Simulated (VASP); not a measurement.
# VSe2: cell size against the level of theory

Aim: relax VSe2 at several levels and hold each cell against experiment. The levels: LDA, PBEsol, r2SCAN, r2SCAN + rVV10, BLYP + D3(BJ), AM05 and HSE06. The start is a cell from a database of measured crystal structures.

Program: VASP 6.6.1. Level of theory: LDA, DFT+U (V d 4 eV), spin-polarised from a ferromagnetic start (one magnetic atom a cell); plane waves and PAW (V_sv, Se), in the first sound run; inputs show where later runs differ. Results are calculated unless marked as measured.

The experiments to compare with:

“Electronic transport and specific heat of 1T- VSe2” (2008, arxiv:0808.1332) reports for VSe2, 1T trigonal, by powder X-ray diffraction (polycrystalline powder made with excess Se): lattice constant a (a, Rietveld refinement) 3.356 Å [measurement temperature not stated; presumably room temperature, above the CDW transition]; lattice constant c (c, Rietveld refinement) 6.104 Å [measurement temperature not stated; presumably room temperature, above the CDW transition].

The database entry behind the starting cell differs from later determinations by our own check (c about 0.5 % long), so it need not match the best structure at ambient conditions.

### 1. Starting point

Symmetry: P-3m1, No. 164, trigonal system. The conventional cell has a = 3.355 Å, b = 3.355 Å, c = 6.134 Å, α = 90.00°, β = 90.00°, γ = 120.00°. V has 6 Se at 2.47 Å nearest. Se has 3 V at 2.47 Å nearest. Farther neighbours and most contacts between anions are not listed.

### 2. Magnetic order: ferromagnetic

The properties of a magnet depend on its order, so a few collinear patterns are compared first on the cell as listed, beginning with all moments parallel. LDA, the lowest rung, knows the local density alone. A Hubbard U penalises fractional filling of the localised shell, which semilocal functionals favour.

INCAR

```
SYSTEM = VSe2
PREC = Accurate
ENCUT = 400
EDIFF = 1E-06
NELM = 100
ISMEAR = -1
SIGMA = 0.05
LREAL = .FALSE.
ALGO = Normal
GGA = CA
NBANDS = 22
ISPIN = 2
MAGMOM = 2 0 0
LDAU = .TRUE.
LDAUTYPE = 2
LDAUL = 2 -1
LDAUU = 4 0
LDAUJ = 0 0
LDAUPRINT = 1
LASPH = .TRUE.
LMAXMIX = 4
LORBIT = 11
LWAVE = .FALSE.
LCHARG = .FALSE.
KPAR = 8
ISIF = 2
```

POSCAR

```
VSe2
1.0
    3.3550000000      0.0000000000      0.0000000000
   -1.6775000000      2.9055152297      0.0000000000
    0.0000000000      0.0000000000      6.1340000000
V Se
1 2
Direct
    0.0000000000      0.0000000000      0.0000000000
    0.3333333333      0.6666666667      0.2500000000
    0.6666666667      0.3333333333      0.7500000000
```

KPOINTS

```
Automatic mesh
0
Gamma
8 8 4
0 0 0
```

Potentials, in the order of the species: V_sv and Se (PBE family, release 64).

Started as:

```bash
$ mpirun -np 8 vasp_std
```

The log of the run:

```text
[banner, memory and clock lines left out]
running    8 mpi-ranks, on    1 nodes
 distrk:  each k-point on    1 cores,    8 groups
 distr:  one band on    1 cores,    1 groups

 POSCAR found type information on POSCAR V Se
 POSCAR found :  2 types and       3 ions
|                                                                             |
|           W    W    AA    RRRRR   N    N  II  N    N   GGGG   !!!           |
|           W    W   A  A   R    R  NN   N  II  NN   N  G    G  !!!           |
|           W    W  A    A  R    R  N N  N  II  N N  N  G       !!!           |
|           W WW W  AAAAAA  RRRRR   N  N N  II  N  N N  G  GGG   !            |
|           WW  WW  A    A  R   R   N   NN  II  N   NN  G    G                |
|           W    W  A    A  R    R  N    N  II  N    N   GGGG   !!!           |
|                                                                             |
|     For optimal performance we recommend to set                             |
|       NCORE = 2 up to number-of-cores-per-socket                            |
|     NCORE specifies how many cores store one orbital (NPAR=cpu/NCORE).      |
|     This setting can greatly improve the performance of VASP for DFT.       |
|     The default, NCORE=1 might be grossly inefficient on modern             |
|     multi-core architectures or massively parallel machines. Do your        |
|     Unfortunately you need to use the default for GW and RPA                |
|     calculations (for HF NCORE is supported but not extensively tested      |
|     yet).                                                                   |
|                                                                             |

|                                                                             |
|               ----> ADVICE to this user running VASP <----                  |
|                                                                             |
|     You enforced a specific xc type in the INCAR file but a different       |
|     [... a line on the potential file left out ...]
|     I HOPE YOU KNOW WHAT YOU ARE DOING!                                     |
|                                                                             |

 LDA part: xc-table for (Slater(with rela. corr.)+CA(PZ))
 , standard interpolation
 POSCAR, INCAR and KPOINTS ok, starting setup
 FFT: planning ... GRIDC
 FFT: planning ... GRID_SOFT
 FFT: planning ... GRID
 WAVECAR not read
 entering main loop
       N       E                     dE             d eps       ncg     rms          rms(c)
DAV:   1     0.171997762097E+03    0.17200E+03   -0.10318E+04  3184   0.880E+02
DAV:   2    -0.111163564683E+02   -0.18311E+03   -0.17691E+03  3448   0.274E+02
DAV:   3    -0.196291808840E+02   -0.85128E+01   -0.84468E+01  3736   0.590E+01
DAV:   4    -0.197026072594E+02   -0.73426E-01   -0.73402E-01  3456   0.593E+00
DAV:   5    -0.197030771905E+02   -0.46993E-03   -0.46989E-03  3764   0.521E-01    0.222E+01
DAV:   6    -0.213956290879E+02   -0.16926E+01   -0.62092E+01  3212   0.478E+01    0.242E+01
DAV:   7    -0.172126479630E+02    0.41830E+01   -0.69367E+01  3448   0.495E+01    0.922E+00
DAV:   8    -0.165636376544E+02    0.64901E+00   -0.27155E+00  3362   0.985E+00    0.351E+00
DAV:   9    -0.165454684962E+02    0.18169E-01   -0.66708E-01  3476   0.403E+00    0.155E+00
DAV:  10    -0.165654380482E+02   -0.19970E-01   -0.10156E-01  3530   0.142E+00    0.947E-01
DAV:  11    -0.165776881088E+02   -0.12250E-01   -0.94174E-02  3490   0.149E+00    0.578E-01
DAV:  12    -0.165877622898E+02   -0.10074E-01   -0.46631E-02  3802   0.804E-01    0.434E-01
DAV:  13    -0.165930230460E+02   -0.52608E-02   -0.26796E-02  3580   0.581E-01    0.266E-01
DAV:  14    -0.165958322107E+02   -0.28092E-02   -0.19423E-02  3612   0.504E-01    0.132E-01
DAV:  15    -0.165961564291E+02   -0.32422E-03   -0.71710E-04  3532   0.152E-01    0.709E-02
DAV:  16    -0.165963708125E+02   -0.21438E-03   -0.18132E-03  3546   0.161E-01    0.392E-02
DAV:  17    -0.165964059454E+02   -0.35133E-04   -0.10584E-04  3490   0.705E-02    0.138E-02
DAV:  18    -0.165964108653E+02   -0.49199E-05   -0.26621E-05  3206   0.180E-02    0.761E-03
DAV:  19    -0.165964113053E+02   -0.44001E-06   -0.62416E-06  2228   0.105E-02
   1 F= -.16596411E+02 E0= -.16593721E+02  d E =-.537988E-02  mag=     1.0670
```

It took 18 s on 8 MPI ranks of AMD EPYC 7R43, shared host; peak memory 1.4 GiB.

Lines that name or quote the potential files are left out of all logs, and their timing lines are given in words.

OUTCAR, selected parts (step 2):

```text
ion  position               nearest neighbor table
   1  0.000  0.000  0.000-   2 2.47   3 2.47   3 2.47   2 2.47   3 2.47   2 2.47
   2  0.333  0.667  0.250-   1 2.47   1 2.47   1 2.47
   3  0.667  0.333  0.750-   1 2.47   1 2.47   1 2.47

  LATTYP: Found a hexagonal cell.
 ALAT       =     3.3550000000
 C/A-ratio  =     1.8283159463

 Subroutine GETGRP returns: Found 12 space group operations
 (whereof 12 operations were pure point group operations)

The static configuration has the point symmetry D_3d.

 Found     35 irreducible k-points:

   k-points           NKPTS =     35   k-points in BZ     NKDIM =     35   number of bands    NBANDS=     22

   dimension x,y,z NGX =    24 NGY =   24 NGZ =   40
   dimension x,y,z NGXF=    48 NGYF=   48 NGZF=   80

   ENCUT  =  400.0 eV  29.40 Ry    5.42 a.u.   5.47  5.47 10.00*2*pi/ulx,y,z

   NELECT =      25.0000    total number of electrons

 k-points in reciprocal lattice and weights: Automatic mesh
   0.00000000  0.00000000  0.00000000       0.004
   0.12500000  0.00000000  0.00000000       0.023
   0.25000000  0.00000000  0.00000000       0.023
   0.37500000 -0.00000000  0.00000000       0.023
   0.50000000  0.00000000  0.00000000       0.012
   0.12500000  0.12500000  0.00000000       0.023
   0.25000000  0.12500000  0.00000000       0.047
   0.37500000  0.12500000  0.00000000       0.047
   0.25000000  0.25000000  0.00000000       0.023
[...]
0.25000000  0.25000000  0.50000000       0.023
   0.37500000  0.25000000  0.50000000       0.023

atom =   1  type =  1  l = 2

 onsite density matrix

spin component  1

  0.2700 -0.0000  0.0000 -0.0508 -0.0000
 -0.0000  0.3971 -0.0000 -0.0000 -0.0508
  0.0000 -0.0000  0.8017  0.0000  0.0000
 -0.0508 -0.0000  0.0000  0.3971  0.0000
 -0.0000 -0.0508  0.0000  0.0000  0.2700

spin component  2

  0.1677 -0.0000  0.0000 -0.0952 -0.0000
 -0.0000  0.2355 -0.0000 -0.0000 -0.0952
  0.0000 -0.0000  0.0616 -0.0000  0.0000
 -0.0952 -0.0000 -0.0000  0.2355  0.0000
 -0.0000 -0.0952  0.0000  0.0000  0.1677

 occupancies and eigenvectors

  o =  0.0616  v =  0.0000  0.0000  0.0000  0.0000  0.0000 -0.0000 -0.0000  1.0000 -0.0000 -0.0000      0.0000  0.0000  0.0000  0.0000  0.0000  0.0000  0.0000  0.0000  0.0000  0.0000
  o =  0.1005  v =  0.0000  0.0000  0.0000  0.0000  0.0000  0.8171 -0.0000  0.0000  0.5765 -0.0000      0.0000  0.0000  0.0000  0.0000  0.0000  0.0000  0.0000  0.0000  0.0000  0.0000
  o =  0.1005  v =  0.0000  0.0000  0.0000  0.0000  0.0000  0.0000  0.5765  0.0000  0.0000  0.8171      0.0000  0.0000  0.0000  0.0000  0.0000  0.0000  0.0000  0.0000  0.0000  0.0000
  o =  0.2522  v =  0.9437  0.0001 -0.0000  0.3309  0.0002  0.0000  0.0000  0.0000  0.0000  0.0000      0.0000  0.0000  0.0000  0.0000  0.0000  0.0000  0.0000  0.0000  0.0000  0.0000
  o =  0.2522  v =  0.0002 -0.3309  0.0000  0.0001 -0.9437  0.0000  0.0000  0.0000  0.0000  0.0000      0.0000  0.0000  0.0000  0.0000  0.0000  0.0000  0.0000  0.0000  0.0000  0.0000
  o =  0.3026  v =  0.0000  0.0000  0.0000  0.0000  0.0000 -0.5765 -0.0001  0.0000  0.8171  0.0001      0.0000  0.0000  0.0000  0.0000  0.0000  0.0000  0.0000  0.0000  0.0000  0.0000
  o =  0.3026  v =  0.0000  0.0000  0.0000  0.0000  0.0000  0.0001 -0.8171  0.0000 -0.0001  0.5765      0.0000  0.0000  0.0000  0.0000  0.0000  0.0000  0.0000  0.0000  0.0000  0.0000
  o =  0.4150  v =  0.3309  0.0001  0.0000 -0.9437 -0.0000  0.0000  0.0000  0.0000  0.0000  0.0000      0.0000  0.0000  0.0000  0.0000  0.0000  0.0000  0.0000  0.0000  0.0000  0.0000
  o =  0.4150  v = -0.0000  0.9437  0.0000  0.0001 -0.3309  0.0000  0.0000  0.0000  0.0000  0.0000      0.0000  0.0000  0.0000  0.0000  0.0000  0.0000  0.0000  0.0000  0.0000  0.0000
  o =  0.8017  v =  0.0000 -0.0000  1.0000  0.0000  0.0000  0.0000  0.0000  0.0000  0.0000  0.0000      0.0000  0.0000  0.0000  0.0000  0.0000  0.0000  0.0000  0.0000  0.0000  0.0000

 average (electrostatic) potential at core
       1 -75.6479       2 -52.6142       3 -52.6142

 E-fermi :   5.3742

 spin component 1
 k-point     1 :       0.0000    0.0000    0.0000
  band No.  band energies     occupation
    ...
      9       2.5568      1.00000
     10       3.4238      1.00000
     11       4.8429      0.99998
     12       4.8429      0.99998
     13       4.9569      0.99976
     14       6.1271      0.00000
     15       6.1271      0.00000
     16       8.3499      0.00000
     17       8.3499      0.00000
     18      11.1951      0.00000
    ...

 k-point     2 :       0.1250    0.0000    0.0000
  band No.  band energies     occupation
    ...
      9       2.6048      1.00000
     10       3.3150      1.00000
     11       4.1441      1.00000
     12       4.4979      1.00000
     13       5.0350      0.99887
     14       5.6872      0.00191
     15       6.2628      0.00000
     16       7.6742      0.00000
     17       8.2156      0.00000
     18      11.9510      0.00000
    ...

 k-point     3 :       0.2500    0.0000    0.0000
  band No.  band energies     occupation
    ...
      9       1.9212      1.00000
     10       2.6456      1.00000
     11       3.6139      1.00000
     12       4.0640      1.00000
     13       4.2718      1.00000
     14       5.5009      0.07357
     15       6.1453      0.00000
     16       7.6596      0.00000
     17       8.1805      0.00000
     18      12.2026      0.00000
    ...

 k-point     4 :       0.3750   -0.0000    0.0000
  band No.  band energies     occupation
    ...
      9       0.9875      1.00000
     10       2.5395      1.00000
     11       2.9232      1.00000
     12       3.7065      1.00000
     13       3.9578      1.00000
     14       5.5373      0.03688
     15       5.8519      0.00007
     16       7.8204      0.00000
     17       8.2890      0.00000
     18      11.5469      0.00000
    ...

 k-point     5 :       0.5000    0.0000    0.0000
  band No.  band energies     occupation
    ...
      9       1.7023      1.00000
     10       2.2324      1.00000
     11       2.4589      1.00000
     12       3.6460      1.00000
     13       3.9781      1.00000
     14       5.5603      0.02360
     15       5.7297      0.00082
     16       7.6178      0.00000
     17       8.3392      0.00000
     18      11.3314      0.00000
    ...

 k-point     6 :       0.1250    0.1250    0.0000
  band No.  band energies     occupation
    ...
      9       2.4018      1.00000
     10       2.7244      1.00000
     11       3.5477      1.00000
     12       3.9159      1.00000
     13       4.6747      1.00000
     14       5.6518      0.00387
     15       6.2203      0.00000
     16       7.5392      0.00000
     17       7.9293      0.00000
     18      12.7023      0.00000
    ...

  Total        1.0055480      1.0055480      0.0601364      0.0000000      0.0000000      0.0000000
  in kB       26.9434942     26.9434942      1.6113446      0.0000000      0.0000000      0.0000000
  external PRESSURE =      18.4994443 kB  Pullay stress =       0.0000000 kB

  energy-cutoff  :      400.00
  volume of cell :       59.79
      direct lattice vectors                 reciprocal lattice vectors
     3.355000000  0.000000000  0.000000000     0.298062593  0.172086518  0.000000000
    -1.677500000  2.905515230  0.000000000     0.000000000  0.344173037  0.000000000
     0.000000000  0.000000000  6.134000000     0.000000000  0.000000000  0.163025758

 POSITION                                       TOTAL-FORCE (eV/Angst)
 -----------------------------------------------------------------------------------
      0.00000      0.00000      0.00000        -0.000000      0.000000      0.000000
     -0.00000      1.93701      1.53350         0.000000     -0.000000      0.166437
      1.67750      0.96851      4.60050        -0.000000      0.000000     -0.166437
 -----------------------------------------------------------------------------------
    total drift:                               -0.000000      0.000000      0.000000

  FREE ENERGIE OF THE ION-ELECTRON SYSTEM (eV)
  ---------------------------------------------------
  free  energy   TOTEN  =       -16.5964113053 eV

  energy  without entropy=      -16.5910314267  energy(sigma->0) =      -16.59372137

 total charge
# of ion       s       p       d       tot
------------------------------------------
    1        2.260   6.240   2.976  11.477
    2        1.483   2.347   0.048   3.878
    3        1.483   2.347   0.048   3.878
--------------------------------------------------
tot          5.227  10.935   3.071  19.233

 magnetization (x)
# of ion       s       p       d       tot
------------------------------------------
    1        0.014   0.005   1.263   1.281
    2       -0.002  -0.119   0.005  -0.116
    3       -0.002  -0.119   0.005  -0.116
--------------------------------------------------
tot          0.010  -0.234   1.274   1.050

[... 6 further parts left out ...]
```

The k-mesh is coarse for a metal. The PAW data sets were made with PBE, though LDA sets exist; this is a small mismatch.

This step gave:

```yaml
scf_cycles: 19
electrons: 25
bands: 22
irreducible_k_points: 35
symmetry_operations: 12
free_energy_toten: -16.60 eV
energy_at_zero_smearing: -16.59 eV
fermi_energy: 5.374 eV
pressure: 1.850 GPa
moment_of_the_cell_from_the_last_line_of_the_log: 1.067 μB
metallic: yes
```

Spin moment in the PAW sphere by atom:

```tsv
atom	spin moment in the PAW sphere (μB)
V1	1.28
Se2	-0.12
Se3	-0.12
```

Force by atom:

```tsv
atom	x (eV/Å)	y (eV/Å)	z (eV/Å)	size
V1	0.000	0.000	0.000	0.000
Se2	0.000	0.000	0.166	0.166
Se3	0.000	0.000	-0.166	0.166
```

The run ends ferromagnetic with a largest moment of 1.28 μB, and the mesh shows no gap.

(Part 1 of 8 ends here.)

[Lines on the potential files, build, host, timing and source positions are cut from VASP's logs without a mark.]

[Logs are printed without paths, hosts, clocks, repeated set-up lines and the standing remarks that a program may print on its own settings, such as how far it seeks lower states.]

[Hosts, paths, dates, database ids (printed as entryN), source tags and the programs' standing remarks are cut or masked in the printed files.]

[A measured line is paired with the nearest computed mode of its activity, which favours agreement.]

[In band tables of VASP the shares of atoms and orbitals are scaled to a sum of 1 inside the atoms' spheres.]
